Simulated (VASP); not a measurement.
# Pt2W (Immm) in VASP: single point with PBEsol

Aim: the single point of Pt2W with PBEsol.

Everything below comes from runs of VASP 6.6.1. Logs are shortened: lines on timing, memory, paths and dates and some standing lists are left out, and cuts for length are marked.

## 1. The cell of the first run

Symmetry: Immm, No. 71, orthorhombic system. The conventional cell has a = 2.717 Å, b = 3.882 Å, c = 8.334 Å, α = 90.00°, β = 90.00°, γ = 90.00°. Within 3.6 Å of Pt (site symmetry mm2) lie 7 Pt at 2.72 to 2.78 Å and 5 W at 2.73 to 2.81 Å. W (site symmetry mmm) has 2 W at 2.72 Å and 10 Pt at 2.73 to 2.81 Å within 3.6 Å.

## 2. Single point, PBEsol (biaxial strain in the a-b plane: -1.5 %)

INCAR reads:

```
SYSTEM = Pt2W
  PREC = Accurate
  ENCUT = 500
  EDIFF = 1E-6
  ISMEAR = 0
  SIGMA = 0.1
  LREAL = .FALSE.
  LASPH = .TRUE.
  NELM = 120
  ALGO = Normal
  ISIF = 2
  LWAVE = .FALSE.
  LCHARG = .TRUE.
  GGA = PS
  LELF = .TRUE.
  LVHAR = .TRUE.
  NBANDS = 59
  GGA_COMPAT = .FALSE.
```

KPOINTS reads:

```
regular mesh
0
G
  12 10 6
  0 0 0
```

POSCAR reads:

```
Pt2W
1.0
    2.7172824226      0.0000000000      0.0000000000
    0.0000000000      3.8821168726      0.0000000000
    0.0000000000      0.0000000000      8.3335571286
Pt W
4 2
Direct
    0.0000000000      0.0000000000      0.6632329697
    0.5000000000      0.5000000000      0.8367670303
    0.5000000000      0.5000000000      0.1632329697
    0.0000000000      0.0000000000      0.3367670303
    0.0000000000      0.0000000000      0.0000000000
    0.5000000000      0.5000000000      0.5000000000
```

Potentials or basis: VASP PAW PBE potentials, release 64 (Pt_sv_GW, W_sv).

Command:

```bash
> cat potpaw_PBE.64/Pt_sv_GW/POTCAR potpaw_PBE.64/W_sv/POTCAR > POTCAR
> mpirun -np 1 vasp_std > vasp.out
```

OUTCAR:

```text
SYSTEM = Pt2W
   PREC = Accurate
   ENCUT = 500
   EDIFF = 1E-6
   ISMEAR = 0
   LREAL = .FALSE.
   LASPH = .TRUE.
   NELM = 120
   ISIF = 2
   GGA = PS

 ion  position               nearest neighbor table
   1  0.000  0.000  0.663-   4 2.72   6 2.73   6 2.73   6 2.73   6 2.73   2 2.78   2 2.78   2 2.78
                             2 2.78   5 2.81
   2  0.500  0.500  0.837-   3 2.72   5 2.73   5 2.73   5 2.73   5 2.73   1 2.78   1 2.78   1 2.78
                             1 2.78   6 2.81
   3  0.500  0.500  0.163-   2 2.72   5 2.73   5 2.73   5 2.73   5 2.73   4 2.78   4 2.78   4 2.78
                             4 2.78   6 2.81
   4  0.000  0.000  0.337-   1 2.72   6 2.73   6 2.73   6 2.73   6 2.73   3 2.78   3 2.78   3 2.78
                             3 2.78   5 2.81
   5  0.000  0.000  0.000-   2 2.73   3 2.73   2 2.73   3 2.73   2 2.73   3 2.73   2 2.73   3 2.73
                             1 2.81   4 2.81
   6  0.500  0.500  0.500-   1 2.73   4 2.73   1 2.73   4 2.73   1 2.73   4 2.73   1 2.73   4 2.73
                             3 2.81   2 2.81

  LATTYP: Found a simple orthorhombic cell.
 ALAT       =     2.7172824226
 B/A-ratio  =     1.4286762540
 C/A-ratio  =     3.0668719082

  Lattice vectors:

 A1 = (   2.7172824226,   0.0000000000,   0.0000000000)
 A2 = (   0.0000000000,   3.8821168726,   0.0000000000)
 A3 = (   0.0000000000,   0.0000000000,   8.3335571286)

Analysis of symmetry for initial positions (statically):
=====================================================================
 Subroutine PRICEL returns following result:

  LATTYP: Found a body centered orthorhombic cell.
 ALAT       =     2.7172824226
 B/A-ratio  =     1.4286762540
 C/A-ratio  =     3.0668719082

  Lattice vectors:

 A1 = (  -1.3586412113,   1.9410584363,   4.1667785643)
 A2 = (   1.3586412113,  -1.9410584363,   4.1667785643)
 A3 = (   1.3586412113,   1.9410584363,  -4.1667785643)

   2 primitive cells build up your supercell.

 Routine SETGRP: Setting up the symmetry group for a
 simple orthorhombic supercell.

 Subroutine GETGRP returns: Found  8 space group operations
 (whereof  8 operations were pure point group operations)
 out of a pool of  8 trial point group operations.

The static configuration has the point symmetry D_2h.

Analysis of symmetry for dynamics (positions and initial velocities):
=====================================================================
 Subroutine PRICEL returns following result:

  LATTYP: Found a body centered orthorhombic cell.
 ALAT       =     2.7172824226
 B/A-ratio  =     1.4286762540
 C/A-ratio  =     3.0668719082

  Lattice vectors:

 A1 = (  -1.3586412113,   1.9410584363,   4.1667785643)
 A2 = (   1.3586412113,  -1.9410584363,   4.1667785643)
 A3 = (   1.3586412113,   1.9410584363,  -4.1667785643)

   2 primitive cells build up your supercell.

 Routine SETGRP: Setting up the symmetry group for a
 simple orthorhombic supercell.

 Subroutine GETGRP returns: Found  8 space group operations
 (whereof  8 operations were pure point group operations)
 out of a pool of  8 trial point group operations.

The dynamic configuration has the point symmetry D_2h.

 Subroutine INISYM returns: Found  8 space group operations
 (whereof  8 operations are pure point group operations),
 and found     2 'primitive' translations

----------------------------------------------------------------------------------------

                                     Primitive cell

  volume of cell :      43.9545

  direct lattice vectors                    reciprocal lattice vectors
    -1.358641211  1.941058436  4.166778564    -0.000000000  0.257591421  0.119996777
     1.358641211 -1.941058436  4.166778564     0.368014746  0.000000000  0.119996777
     1.358641211  1.941058436 -4.166778564     0.368014746  0.257591421 -0.000000000

  length of vectors
     4.793292960  4.793292960  4.793292960     0.284169961  0.387084073  0.449208407

  position of ions in fractional coordinates (direct lattice)
     0.663232970  0.663232970  1.000000000
     0.336767030  0.336767030  1.000000000
     0.000000000  0.000000000  0.000000000

  ion indices of the primitive-cell ions
   primitive index   ion index
                 1           1
                 2           4
                 3           5

----------------------------------------------------------------------------------------

 KPOINTS: regular mesh

Automatic generation of k-mesh.
 Grid dimensions read from file:
 generate k-points for:   12   10    6

 Generating k-lattice:

  Cartesian coordinates                     Fractional coordinates (reciprocal lattice)
     0.030667895  0.000000000  0.000000000     0.083333333  0.000000000  0.000000000
     0.000000000  0.025759142  0.000000000     0.000000000  0.100000000  0.000000000
     0.000000000  0.000000000  0.019999463     0.000000000  0.000000000  0.166666667

  Length of vectors
     0.030667895  0.025759142  0.019999463

  Shift w.r.t. Gamma in fractional coordinates (k-lattice)
     0.000000000  0.000000000  0.000000000

 Subroutine IBZKPT returns following result:
 ===========================================

 Found    168 irreducible k-points:

 Following reciprocal coordinates:
            Coordinates               Weight
  0.000000  0.000000  0.000000      1.000000
  0.083333  0.000000  0.000000      2.000000
  0.166667  0.000000  0.000000      2.000000
  0.250000  0.000000  0.000000      2.000000
  0.333333  0.000000  0.000000      2.000000
  0.416667  0.000000  0.000000      2.000000
[... 16 lines left out ...]
  0.083333  0.300000  0.000000      4.000000
  0.166667  0.300000  0.000000      4.000000
 [... further k-points ...]
   k-points           NKPTS =    168   k-points in BZ     NKDIM =    168   number of bands    NBANDS=     59
   number of dos      NEDOS =    301   number of ions     NIONS =      6
   total plane-waves  NPLWV =  35840
   dimension x,y,z NGX =    20 NGY =   28 NGZ =   64
   dimension x,y,z NGXF=    40 NGYF=   56 NGZF=  128
   ions per type =               4   2
   NGX,Y,Z   is equivalent  to a cutoff of  12.24, 11.99, 12.77 a.u.
   NGXF,Y,Z  is equivalent  to a cutoff of  24.47, 23.98, 25.53 a.u.
 SYSTEM =  Pt2W
   PREC   = accura    normal or accurate (medium, high low for compatibility)
   ISTART =      0    job   : 0-new  1-cont  2-samecut
   ICHARG =      2    charge: 1-file 2-atom 10-const
   ISPIN  =      1    spin polarized calculation?
   LNONCOLLINEAR =      F non collinear calculations
   LSORBIT =      F    spin-orbit coupling
   LASPH  =      T    aspherical Exc in radial PAW
   ENCUT  =  500.0 eV  36.75 Ry    6.06 a.u.   4.95  7.08 15.19*2*pi/ulx,y,z
   NELM   =    120;   NELMIN=  2; NELMDL= -5     # of ELM steps
   EDIFF  = 0.1E-05   stopping-criterion for ELM
   LREAL  =      F    real-space projection
   EDIFFG = 0.1E-04   stopping-criterion for IOM
   NSW    =      0    number of steps for IOM
   IBRION =     -1    ionic relax: 0-MD 1-quasi-New 2-CG
   NFREE  =      0    steps in history (QN), initial steepest desc. (CG)
   ISIF   =      2    stress and relaxation
   ISYM   =      2    0-nonsym 1-usesym 2-fastsym
   POTIM  = 0.5000    time-step for ionic-motion
   TEBEG  =    0.0;   TEEND  =   0.0 temperature during run
   PSTRESS=    0.0 pullay stress
   NELECT =     100.0000    total number of electrons
   NUPDOWN=      -1.0000    fix difference up-down
   EMIN   =  10.00;   EMAX   =-10.00  energy-range for DOS
   EFERMI =   0.00;   METHOD = LEGACY
   ISMEAR =     0;   SIGMA  =   0.10  broadening in eV -4-tet -1-fermi 0-gaus
   EFERMI_NEDOS =   21; number of points for ismear=-14 and -15
   IALGO  =     38    algorithm
   IMIX   =      4    mixing-type and parameters
     AMIX     =   0.40;   BMIX     =  1.00
     AMIX_MAG =   1.60;   BMIX_MAG =  1.00
  volume/ion in A,a.u.               =      14.65        98.87
  Fermi-wavevector in a.u.,A,eV,Ry     =   1.708953  3.229454 39.736112  2.920522
  Thomas-Fermi vector in A             =   2.787527
   LORBIT       =      0    0 simple, 1 ext, 2 COOP (PROOUT), +10 PAW based schemes
   GGA     = PS    functional components
   LHFCALC =     F    Hartree Fock is set to
   AEXX    =    0.0000 exact exchange contribution
   IVDW    =     0    specifies the selected vdW correction
   LEPSILON=     F    determine dielectric tensor
   LRPA    =     F    only Hartree local field effects (RPA)
 non-spin polarized calculation
 Gauss-broadening in eV      SIGMA  =   0.10
  energy-cutoff  :      500.00
  volume of cell :       87.91
 maximum number of plane-waves:      2272
 NGX is ok and might be reduce to    20
   NGX =  9   NGY = 15   NGZ = 31

 number of electron     100.0000014 magnetization

 Free energy of the ion-electron system (eV)
  ---------------------------------------------------
  ext. energy  EPLUGINS =         0.00000000
  ---------------------------------------------------
  free energy    TOTEN  =       -57.52775527 eV

  energy without entropy =      -57.51430973  energy(sigma->0) =      -57.52103250

 E-fermi :  12.0266     XC(G=0): -14.3905

 val. band max:       12.0186844706   @ k =   0.5000   0.0000   0.5000
 cond. band min:      12.0291658401   @ k =   0.4167   0.0000   0.0000
 fundamental gap:      0.0104813695
 Fermi energy:        12.0266454748

 k-point     1 :       0.0000    0.0000    0.0000
  band No.  band energies     occupation
      1     -87.3274      2.00000
      2     -87.3208      2.00000
      3     -87.3066      2.00000
      4     -87.2994      2.00000
      5     -62.5878      2.00000
      6     -62.5875      2.00000
[... 51 lines left out ...]
     58      15.0822      0.00000
     59      15.7475      0.00000

 k-point     2 :       0.0833    0.0000    0.0000
  band No.  band energies     occupation
      1     -87.3263      2.00000
      2     -87.3194      2.00000
      3     -87.3060      2.00000
      4     -87.2989      2.00000
      5     -62.5835      2.00000
      6     -62.5832      2.00000
[... 1353 lines left out ...]
     58      14.5424      0.00000
     59      16.5970      0.00000

 k-point    24 :       0.1667    0.3000    0.0000
  band No.  band energies     occupation
      1     -87.3191      2.00000
      2     -87.3122      2.00000
      3     -87.3080      2.00000
      4     -87.3011      2.00000
      5     -62.5716      2.00000
      6     -62.5714      2.00000
[... 51 lines left out ...]
     58      15.0479      0.00000
     59      16.9774      0.00000

 [... further k-points ...]

------------------------ aborting loop because EDIFF is reached ----------------------------------------

  FORCE on cell =-STRESS in cart. coord.  units (eV):
  Direction    XX          YY          ZZ          XY          YZ          ZX
  --------------------------------------------------------------------------------------
  -------------------------------------------------------------------------------------
  Total        5.8747022      3.7003832     -0.5199851      0.0000000      0.0000000      0.0000000
  in kB      107.0687265     67.4409183     -9.4769297      0.0000000      0.0000000      0.0000000
  external PRESSURE =      55.0109050 kB  Pullay stress =       0.0000000 kB

 VOLUME and BASIS-vectors are now :
 -----------------------------------------------------------------------------
  energy-cutoff  :      500.00
  volume of cell :       87.91
      direct lattice vectors                 reciprocal lattice vectors
     2.717282423  0.000000000  0.000000000     0.368014746  0.000000000  0.000000000
     0.000000000  3.882116873  0.000000000     0.000000000  0.257591421  0.000000000
     0.000000000  0.000000000  8.333557129     0.000000000  0.000000000  0.119996777

 POSITION                                       TOTAL-FORCE (eV/Angst)
 -----------------------------------------------------------------------------------
      0.00000      0.00000      5.52709        -0.000000     -0.000000     -0.072712
      1.35864      1.94106      6.97325         0.000000     -0.000000      0.072712
      1.35864      1.94106      1.36031        -0.000000     -0.000000     -0.072712
      0.00000      0.00000      2.80647         0.000000      0.000000      0.072712
      0.00000      0.00000      0.00000        -0.000000      0.000000      0.000000
      1.35864      1.94106      4.16678        -0.000000      0.000000      0.000000
 -----------------------------------------------------------------------------------
    total drift:                                0.000000     -0.000000      0.000000

  FREE ENERGIE OF THE ION-ELECTRON SYSTEM (eV)
  ---------------------------------------------------
  free  energy   TOTEN  =       -57.5277552729 eV

  energy  without entropy=      -57.5143097294  energy(sigma->0) =      -57.52103250
```

It took 16 min on 1 thread of Intel Xeon Platinum 8259CL at 2.50GHz (Skylake/Cascade Lake), shared host; peak memory 0.67 GiB.

Results:

```
Free energy            : -57.5278 eV
Pressure               : 5.5 GPa
Largest force          : 0.073 eV/Å
Band gap on the k mesh : zero (bands 50 and 51 overlap by 2.38 eV)
```

Forces in eV/Å, atoms in the order of the input:
```
Pt   0.000  0.000 -0.073
Pt   0.000  0.000  0.073
Pt   0.000  0.000 -0.073
Pt   0.000  0.000  0.073
W    0.000  0.000  0.000
W    0.000  0.000  0.000
```

Caveat: the cell differs from its parent crystal (biaxial strain in the a-b plane: -1.5 %); the cell stands under pressure; the PAW data sets were made with another functional, which shifts forces and pressure a little; spin-orbit coupling is left out, which moves the levels of the heavy elements.
